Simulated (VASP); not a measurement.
# CaHg (Pm-3m) in VASP: a series of runs

Runs on CaHg. Level: PBEsol. Tasks: single point.

Everything below comes from runs of VASP 6.6.1. Logs are shortened: lines on timing, memory, paths and dates and some standing lists are left out, and cuts for length are marked.

**1. The cell of the first run**

The structure is cubic, space group Pm-3m (No. 221). Conventional cell: a = 3.691 Å, b = 3.691 Å, c = 3.691 Å, α = 90.00°, β = 90.00°, γ = 90.00°. Ca (site symmetry m-3m) has 8 Hg at 3.20 Å and 6 Ca at 3.69 Å within 4.2 Å. Within 4.2 Å of Hg (site symmetry m-3m) lie 8 Ca at 3.20 Å and 6 Hg at 3.69 Å.

**2. Single point, PBEsol**

The input, INCAR:

```
SYSTEM = CaHg
PREC = Accurate
ENCUT = 520
EDIFF = 1E-7
ISMEAR = -1
SIGMA = 0.1
LREAL = .FALSE.
LASPH = .TRUE.
NELM = 60
ALGO = Normal
ISIF = 2
LWAVE = .FALSE.
LCHARG = .FALSE.
GGA = PS
NBANDS = 18
```

The input, KPOINTS:

```
Automatic mesh
0
G
  12 12 12
  0 0 0
```

The input, POSCAR:

```
CaHg
1.0
    3.6914688504      0.0000000000      0.0000000000
    0.0000000000      3.6914688504      0.0000000000
    0.0000000000      0.0000000000      3.6914688504
Ca Hg
1 1
Direct
    0.0000000000      0.0000000000      0.0000000000
    0.5000000000      0.5000000000      0.5000000000
```

Potentials or basis: VASP PAW PBE potentials, release 64 (Ca_sv, Hg).

On the command line:

```sh
$ cat potpaw_PBE.64/Ca_sv/POTCAR potpaw_PBE.64/Hg/POTCAR > POTCAR
$ mpirun -np 1 vasp_std > vasp.out
```

OUTCAR:

```text
SYSTEM = CaHg
   PREC = Accurate
   ENCUT = 520
   EDIFF = 1E-7
   ISMEAR = -1
   LREAL = .FALSE.
   LASPH = .TRUE.
   NELM = 60
   ISIF = 2
   GGA = PS

 ion  position               nearest neighbor table
   1  0.000  0.000  0.000-   2 3.20   2 3.20   2 3.20   2 3.20   2 3.20   2 3.20   2 3.20   2 3.20

   2  0.500  0.500  0.500-   1 3.20   1 3.20   1 3.20   1 3.20   1 3.20   1 3.20   1 3.20   1 3.20

  LATTYP: Found a simple cubic cell.
 ALAT       =     3.6914688504

  Lattice vectors:

 A1 = (   3.6914688504,   0.0000000000,   0.0000000000)
 A2 = (   0.0000000000,   3.6914688504,   0.0000000000)
 A3 = (   0.0000000000,   0.0000000000,   3.6914688504)

Analysis of symmetry for initial positions (statically):
=====================================================================
 Subroutine PRICEL returns:
 Original cell was already a primitive cell.

 Routine SETGRP: Setting up the symmetry group for a
 simple cubic supercell.

 Subroutine GETGRP returns: Found 48 space group operations
 (whereof 48 operations were pure point group operations)
 out of a pool of 48 trial point group operations.

The static configuration has the point symmetry O_h .

Analysis of symmetry for dynamics (positions and initial velocities):
=====================================================================
 Subroutine PRICEL returns:
 Original cell was already a primitive cell.

 Routine SETGRP: Setting up the symmetry group for a
 simple cubic supercell.

 Subroutine GETGRP returns: Found 48 space group operations
 (whereof 48 operations were pure point group operations)
 out of a pool of 48 trial point group operations.

The dynamic configuration has the point symmetry O_h .

 Subroutine INISYM returns: Found 48 space group operations
 (whereof 48 operations are pure point group operations),
 and found     1 'primitive' translations

----------------------------------------------------------------------------------------

                                     Primitive cell

  volume of cell :      50.3034

  direct lattice vectors                    reciprocal lattice vectors
     3.691468850  0.000000000  0.000000000     0.270894877  0.000000000  0.000000000
     0.000000000  3.691468850  0.000000000     0.000000000  0.270894877  0.000000000
     0.000000000  0.000000000  3.691468850     0.000000000  0.000000000  0.270894877

  length of vectors
     3.691468850  3.691468850  3.691468850     0.270894877  0.270894877  0.270894877

  position of ions in fractional coordinates (direct lattice)
     0.000000000  0.000000000  0.000000000
     0.500000000  0.500000000  0.500000000

  ion indices of the primitive-cell ions
   primitive index   ion index
                 1           1
                 2           2

----------------------------------------------------------------------------------------

 KPOINTS: Automatic mesh

Automatic generation of k-mesh.
 Grid dimensions read from file:
 generate k-points for:   12   12   12

 Generating k-lattice:

  Cartesian coordinates                     Fractional coordinates (reciprocal lattice)
     0.022574573  0.000000000  0.000000000     0.083333333  0.000000000  0.000000000
     0.000000000  0.022574573  0.000000000     0.000000000  0.083333333  0.000000000
     0.000000000  0.000000000  0.022574573     0.000000000  0.000000000  0.083333333

  Length of vectors
     0.022574573  0.022574573  0.022574573

  Shift w.r.t. Gamma in fractional coordinates (k-lattice)
     0.000000000  0.000000000  0.000000000

 Subroutine IBZKPT returns following result:
 ===========================================

 Found     84 irreducible k-points:

 Following reciprocal coordinates:
            Coordinates               Weight
  0.000000  0.000000  0.000000      1.000000
  0.083333  0.000000  0.000000      6.000000
  0.166667  0.000000  0.000000      6.000000
  0.250000  0.000000  0.000000      6.000000
  0.333333  0.000000  0.000000      6.000000
  0.416667  0.000000  0.000000      6.000000
[... 16 lines left out ...]
  0.333333  0.333333  0.000000     12.000000
  0.416667  0.333333  0.000000     24.000000
 [... further k-points ...]
   k-points           NKPTS =     84   k-points in BZ     NKDIM =     84   number of bands    NBANDS=     18
   number of dos      NEDOS =    301   number of ions     NIONS =      2
   total plane-waves  NPLWV =  21952
   dimension x,y,z NGX =    28 NGY =   28 NGZ =   28
   dimension x,y,z NGXF=    56 NGYF=   56 NGZF=   56
   ions per type =               1   1
   NGX,Y,Z   is equivalent  to a cutoff of  12.61, 12.61, 12.61 a.u.
   NGXF,Y,Z  is equivalent  to a cutoff of  25.22, 25.22, 25.22 a.u.
 SYSTEM =  CaHg
   PREC   = accura    normal or accurate (medium, high low for compatibility)
   ISTART =      0    job   : 0-new  1-cont  2-samecut
   ICHARG =      2    charge: 1-file 2-atom 10-const
   ISPIN  =      1    spin polarized calculation?
   LNONCOLLINEAR =      F non collinear calculations
   LSORBIT =      F    spin-orbit coupling
   LASPH  =      T    aspherical Exc in radial PAW
   ENCUT  =  520.0 eV  38.22 Ry    6.18 a.u.   6.86  6.86  6.86*2*pi/ulx,y,z
   NELM   =     60;   NELMIN=  2; NELMDL= -5     # of ELM steps
   EDIFF  = 0.1E-06   stopping-criterion for ELM
   LREAL  =      F    real-space projection
   EDIFFG = 0.1E-05   stopping-criterion for IOM
   NSW    =      0    number of steps for IOM
   IBRION =     -1    ionic relax: 0-MD 1-quasi-New 2-CG
   NFREE  =      0    steps in history (QN), initial steepest desc. (CG)
   ISIF   =      2    stress and relaxation
   ISYM   =      2    0-nonsym 1-usesym 2-fastsym
   POTIM  = 0.5000    time-step for ionic-motion
   TEBEG  =    0.0;   TEEND  =   0.0 temperature during run
   PSTRESS=    0.0 pullay stress
   NELECT =      22.0000    total number of electrons
   NUPDOWN=      -1.0000    fix difference up-down
   EMIN   =  10.00;   EMAX   =-10.00  energy-range for DOS
   EFERMI =   0.00;   METHOD = LEGACY
   ISMEAR =    -1;   SIGMA  =   0.10  broadening in eV -4-tet -1-fermi 0-gaus
   EFERMI_NEDOS =   21; number of points for ismear=-14 and -15
   IALGO  =     38    algorithm
   IMIX   =      4    mixing-type and parameters
     AMIX     =   0.40;   BMIX     =  1.00
     AMIX_MAG =   1.60;   BMIX_MAG =  1.00
  volume/ion in A,a.u.               =      25.15       169.73
  Fermi-wavevector in a.u.,A,eV,Ry     =   1.242653  2.348274 21.009930  1.544186
  Thomas-Fermi vector in A             =   2.376998
   LORBIT       =      0    0 simple, 1 ext, 2 COOP (PROOUT), +10 PAW based schemes
   GGA     = PS    functional components
   LHFCALC =     F    Hartree Fock is set to
   AEXX    =    0.0000 exact exchange contribution
   IVDW    =     0    specifies the selected vdW correction
   LEPSILON=     F    determine dielectric tensor
   LRPA    =     F    only Hartree local field effects (RPA)
 non-spin polarized calculation
  energy-cutoff  :      520.00
  volume of cell :       50.30
 maximum number of plane-waves:      1376
 NGX is ok and might be reduce to    28
   NGX = 13   NGY = 13   NGZ = 13

 number of electron      22.0000000 magnetization

 Free energy of the ion-electron system (eV)
  ---------------------------------------------------
  ext. energy  EPLUGINS =         0.00000000
  ---------------------------------------------------
  free energy    TOTEN  =        -3.95003574 eV

  energy without entropy =       -3.91233441  energy(sigma->0) =       -3.93118508

 E-fermi :   3.4423     XC(G=0): -10.1702

 val. band max:        3.4374872681   @ k =   0.3333   0.3333   0.3333
 cond. band min:       3.4514325694   @ k =   0.2500   0.0833   0.0000
 fundamental gap:      0.0139453013
 Fermi energy:         3.4423016538

 k-point     1 :       0.0000    0.0000    0.0000
  band No.  band energies     occupation
      1     -37.5442      2.00000
      2     -18.5943      2.00000
      3     -18.5943      2.00000
      4     -18.5943      2.00000
      5      -4.1705      2.00000
      6      -4.1705      2.00000
[... 10 lines left out ...]
     17       8.0906      0.00000
     18       8.0906      0.00000

 k-point     2 :       0.0833    0.0000    0.0000
  band No.  band energies     occupation
      1     -37.5435      2.00000
      2     -18.6056      2.00000
      3     -18.5936      2.00000
      4     -18.5936      2.00000
      5      -4.1635      2.00000
      6      -4.1468      2.00000
[... 10 lines left out ...]
     17       8.8373      0.00000
     18       8.8373      0.00000

 k-point     3 :       0.1667    0.0000    0.0000
  band No.  band energies     occupation
      1     -37.5414      2.00000
      2     -18.6362      2.00000
      3     -18.5916      2.00000
      4     -18.5916      2.00000
      5      -4.1443      2.00000
      6      -4.0914      2.00000
[... 10 lines left out ...]
     17       9.6834      0.00000
     18       9.6834      0.00000

 k-point     4 :       0.2500    0.0000    0.0000
  band No.  band energies     occupation
      1     -37.5385      2.00000
      2     -18.6776      2.00000
      3     -18.5889      2.00000
      4     -18.5889      2.00000
      5      -4.1177      2.00000
      6      -4.0173      2.00000
[... 10 lines left out ...]
     17      10.6185      0.00000
     18      10.6185      0.00000

 k-point     5 :       0.3333    0.0000    0.0000
  band No.  band energies     occupation
      1     -37.5356      2.00000
      2     -18.7187      2.00000
      3     -18.5862      2.00000
      4     -18.5862      2.00000
      5      -4.0909      2.00000
      6      -3.9435      2.00000
[... 10 lines left out ...]
     17      11.6360      0.00000
     18      11.6360      0.00000

 k-point     6 :       0.4167    0.0000    0.0000
  band No.  band energies     occupation
      1     -37.5335      2.00000
      2     -18.7485      2.00000
      3     -18.5842      2.00000
      4     -18.5842      2.00000
      5      -4.0711      2.00000
      6      -3.8896      2.00000
[... 10 lines left out ...]
     17      12.5644      0.00000
     18      12.7044      0.00000

 k-point     7 :       0.5000    0.0000    0.0000
  band No.  band energies     occupation
      1     -37.5327      2.00000
      2     -18.7593      2.00000
      3     -18.5835      2.00000
      4     -18.5835      2.00000
      5      -4.0638      2.00000
      6      -3.8699      2.00000
[... 10 lines left out ...]
     17      12.3996      0.00000
     18      13.4441      0.00000

 k-point     8 :       0.0833    0.0833    0.0000
  band No.  band energies     occupation
      1     -37.5427      2.00000
      2     -18.6061      2.00000
      3     -18.6034      2.00000
      4     -18.5928      2.00000
      5      -4.1490      2.00000
      6      -4.1202      2.00000
[... 10 lines left out ...]
     17       8.6649      0.00000
     18       9.1811      0.00000
[... 229 lines left out ...]
     17       8.9658      0.00000
     18      11.5029      0.00000

 k-point    20 :       0.3333    0.2500    0.0000
  band No.  band energies     occupation
      1     -37.5303      2.00000
      2     -18.7059      2.00000
      3     -18.6611      2.00000
      4     -18.5784      2.00000
      5      -4.0336      2.00000
      6      -3.9225      2.00000
[... 10 lines left out ...]
     17       9.2395      0.00000
     18      12.0100      0.00000

 k-point    21 :       0.4167    0.2500    0.0000
  band No.  band energies     occupation
      1     -37.5282      2.00000
      2     -18.7335      2.00000
      3     -18.6576      2.00000
      4     -18.5759      2.00000
      5      -4.0211      2.00000
      6      -3.9644      2.00000
[... 10 lines left out ...]
     17       9.6272      0.00000
     18      11.5046      0.00000

 k-point    22 :       0.5000    0.2500    0.0000
  band No.  band energies     occupation
      1     -37.5275      2.00000
      2     -18.7436      2.00000
      3     -18.6563      2.00000
      4     -18.5750      2.00000
      5      -4.0162      2.00000
      6      -3.9797      2.00000
[... 10 lines left out ...]
     17       9.8703      0.00000
     18      11.0974      0.00000

 k-point    23 :       0.3333    0.3333    0.0000
  band No.  band energies     occupation
      1     -37.5276      2.00000
      2     -18.7027      2.00000
      3     -18.6949      2.00000
      4     -18.5746      2.00000
      5      -4.0289      2.00000
      6      -3.9994      2.00000
[... 10 lines left out ...]
     17       9.1225      0.00000
     18      11.4197      0.00000

 k-point    24 :       0.4167    0.3333    0.0000
  band No.  band energies     occupation
      1     -37.5256      2.00000
      2     -18.7261      2.00000
      3     -18.6938      2.00000
      4     -18.5717      2.00000
      5      -4.0602      2.00000
      6      -4.0184      2.00000
[... 10 lines left out ...]
     17       9.2768      0.00000
     18      10.7522      0.00000

 [... further k-points ...]

------------------------ aborting loop because EDIFF is reached ----------------------------------------

  FORCE on cell =-STRESS in cart. coord.  units (eV):
  Direction    XX          YY          ZZ          XY          YZ          ZX
  --------------------------------------------------------------------------------------
  -------------------------------------------------------------------------------------
  Total        0.3505239      0.3505239      0.3505239      0.0000000      0.0000000     -0.0000000
  in kB       11.1642776     11.1642776     11.1642776      0.0000000      0.0000000     -0.0000000
  external PRESSURE =      11.1642776 kB  Pullay stress =       0.0000000 kB

 VOLUME and BASIS-vectors are now :
 -----------------------------------------------------------------------------
  energy-cutoff  :      520.00
  volume of cell :       50.30
      direct lattice vectors                 reciprocal lattice vectors
     3.691468850  0.000000000  0.000000000     0.270894877  0.000000000  0.000000000
     0.000000000  3.691468850  0.000000000     0.000000000  0.270894877  0.000000000
     0.000000000  0.000000000  3.691468850     0.000000000  0.000000000  0.270894877

 POSITION                                       TOTAL-FORCE (eV/Angst)
 -----------------------------------------------------------------------------------
      0.00000      0.00000      0.00000         0.000000      0.000000      0.000000
      1.84573      1.84573      1.84573         0.000000      0.000000      0.000000
 -----------------------------------------------------------------------------------
    total drift:                                0.000000      0.000000      0.000000

  FREE ENERGIE OF THE ION-ELECTRON SYSTEM (eV)
  ---------------------------------------------------
  free  energy   TOTEN  =        -3.9500357449 eV

  energy  without entropy=       -3.9123344085  energy(sigma->0) =       -3.93118508
```

It took 22 s on 1 thread of Intel Xeon 6975P-C (Granite Rapids), shared host; peak memory 0.21 GiB.

Results:

| Property | Result |
| --- | --- |
| Free energy | -3.9500 eV |
| Pressure | 1.1 GPa |
| Band gap on the k mesh | zero (bands 11 and 12 overlap by 2.63 eV) |

Levels at points of the mesh, in eV from the Fermi level:
```
           k point  band 7  band 8  band 9  band 10  band 11  band 12  band 13  band 14  band 15  band 16
(0.00, 0.00, 0.00)   -7.57   -7.05   -7.05    -7.05     1.81     1.81     4.63     4.63     4.63     4.65
(0.50, 0.00, 0.00)   -7.20   -7.20   -7.01    -4.92    -2.91     1.71     2.33     2.33     4.48     5.29
(0.50, 0.50, 0.00)   -7.27   -7.27   -6.72    -3.98    -0.47    -0.47     1.77     3.92     3.92     5.28
(0.50, 0.50, 0.50)   -7.43   -6.71   -6.71    -1.68    -0.82    -0.82    -0.82     5.36     5.36     5.37
```

Caveat: the PAW data sets were made with another functional, which shifts forces and pressure a little; spin-orbit coupling is left out, which moves the levels of the heavy elements.

**3. Single point, PBEsol**

This run uses another cell than the first one, of 25.74 Å³/atom.

The input, INCAR:

```
SYSTEM = CaHg
ALGO = Normal
EDIFF = 1E-6
ENCUT = 520
GGA = PS
ISIF = 2
ISMEAR = -1
LASPH = .True.
LCHARG = .False.
LREAL = .False.
LWAVE = .False.
NBANDS = 18
NELM = 80
PREC = Accurate
SIGMA = 0.1
```

The input, KPOINTS:

```
k-points
0
Gamma
  12 12 12
  0 0 0
```

The input, POSCAR:

```
CaHg
1.0
    3.7199558836      0.0000000000      0.0000000000
    0.0000000000      3.7199558836      0.0000000000
    0.0000000000      0.0000000000      3.7199558836
Ca Hg
1 1
Direct
    0.0000000000      0.0000000000      0.0000000000
    0.5000000000      0.5000000000      0.5000000000
```

Potentials or basis: VASP PAW PBE potentials, release 64 (Ca_sv, Hg).

On the command line:

```sh
$ cat potpaw_PBE.64/Ca_sv/POTCAR potpaw_PBE.64/Hg/POTCAR > POTCAR
$ mpirun -np 1 vasp_std > vasp.out
```

Run time: 21 s. Hardware: 1 thread of Intel Xeon 6975P-C (Granite Rapids), shared host; peak memory 0.21 GiB.

It converged, with:

```
Free energy            : -3.9549 eV
Pressure               : 0.1 GPa
Band gap on the k mesh : zero (bands 11 and 12 overlap by 2.56 eV)
```

Levels at points of the mesh, in eV from the Fermi level:
| k point | band 9 | band 10 | band 11 | band 12 | band 13 | band 14 |
| --- | --- | --- | --- | --- | --- | --- |
| (0.00, 0.00, 0.00) | -7.02 | -7.02 | 1.79 | 1.79 | 4.55 | 4.55 |
| (0.50, 0.00, 0.00) | -6.98 | -4.91 | -2.86 | 1.71 | 2.32 | 2.32 |
| (0.50, 0.50, 0.00) | -6.70 | -3.96 | -0.46 | -0.46 | 1.72 | 3.85 |
| (0.50, 0.50, 0.50) | -6.69 | -1.73 | -0.77 | -0.77 | -0.77 | 5.23 |

Caveat: the PAW data sets were made with another functional, which shifts forces and pressure a little; spin-orbit coupling is left out, which moves the levels of the heavy elements.
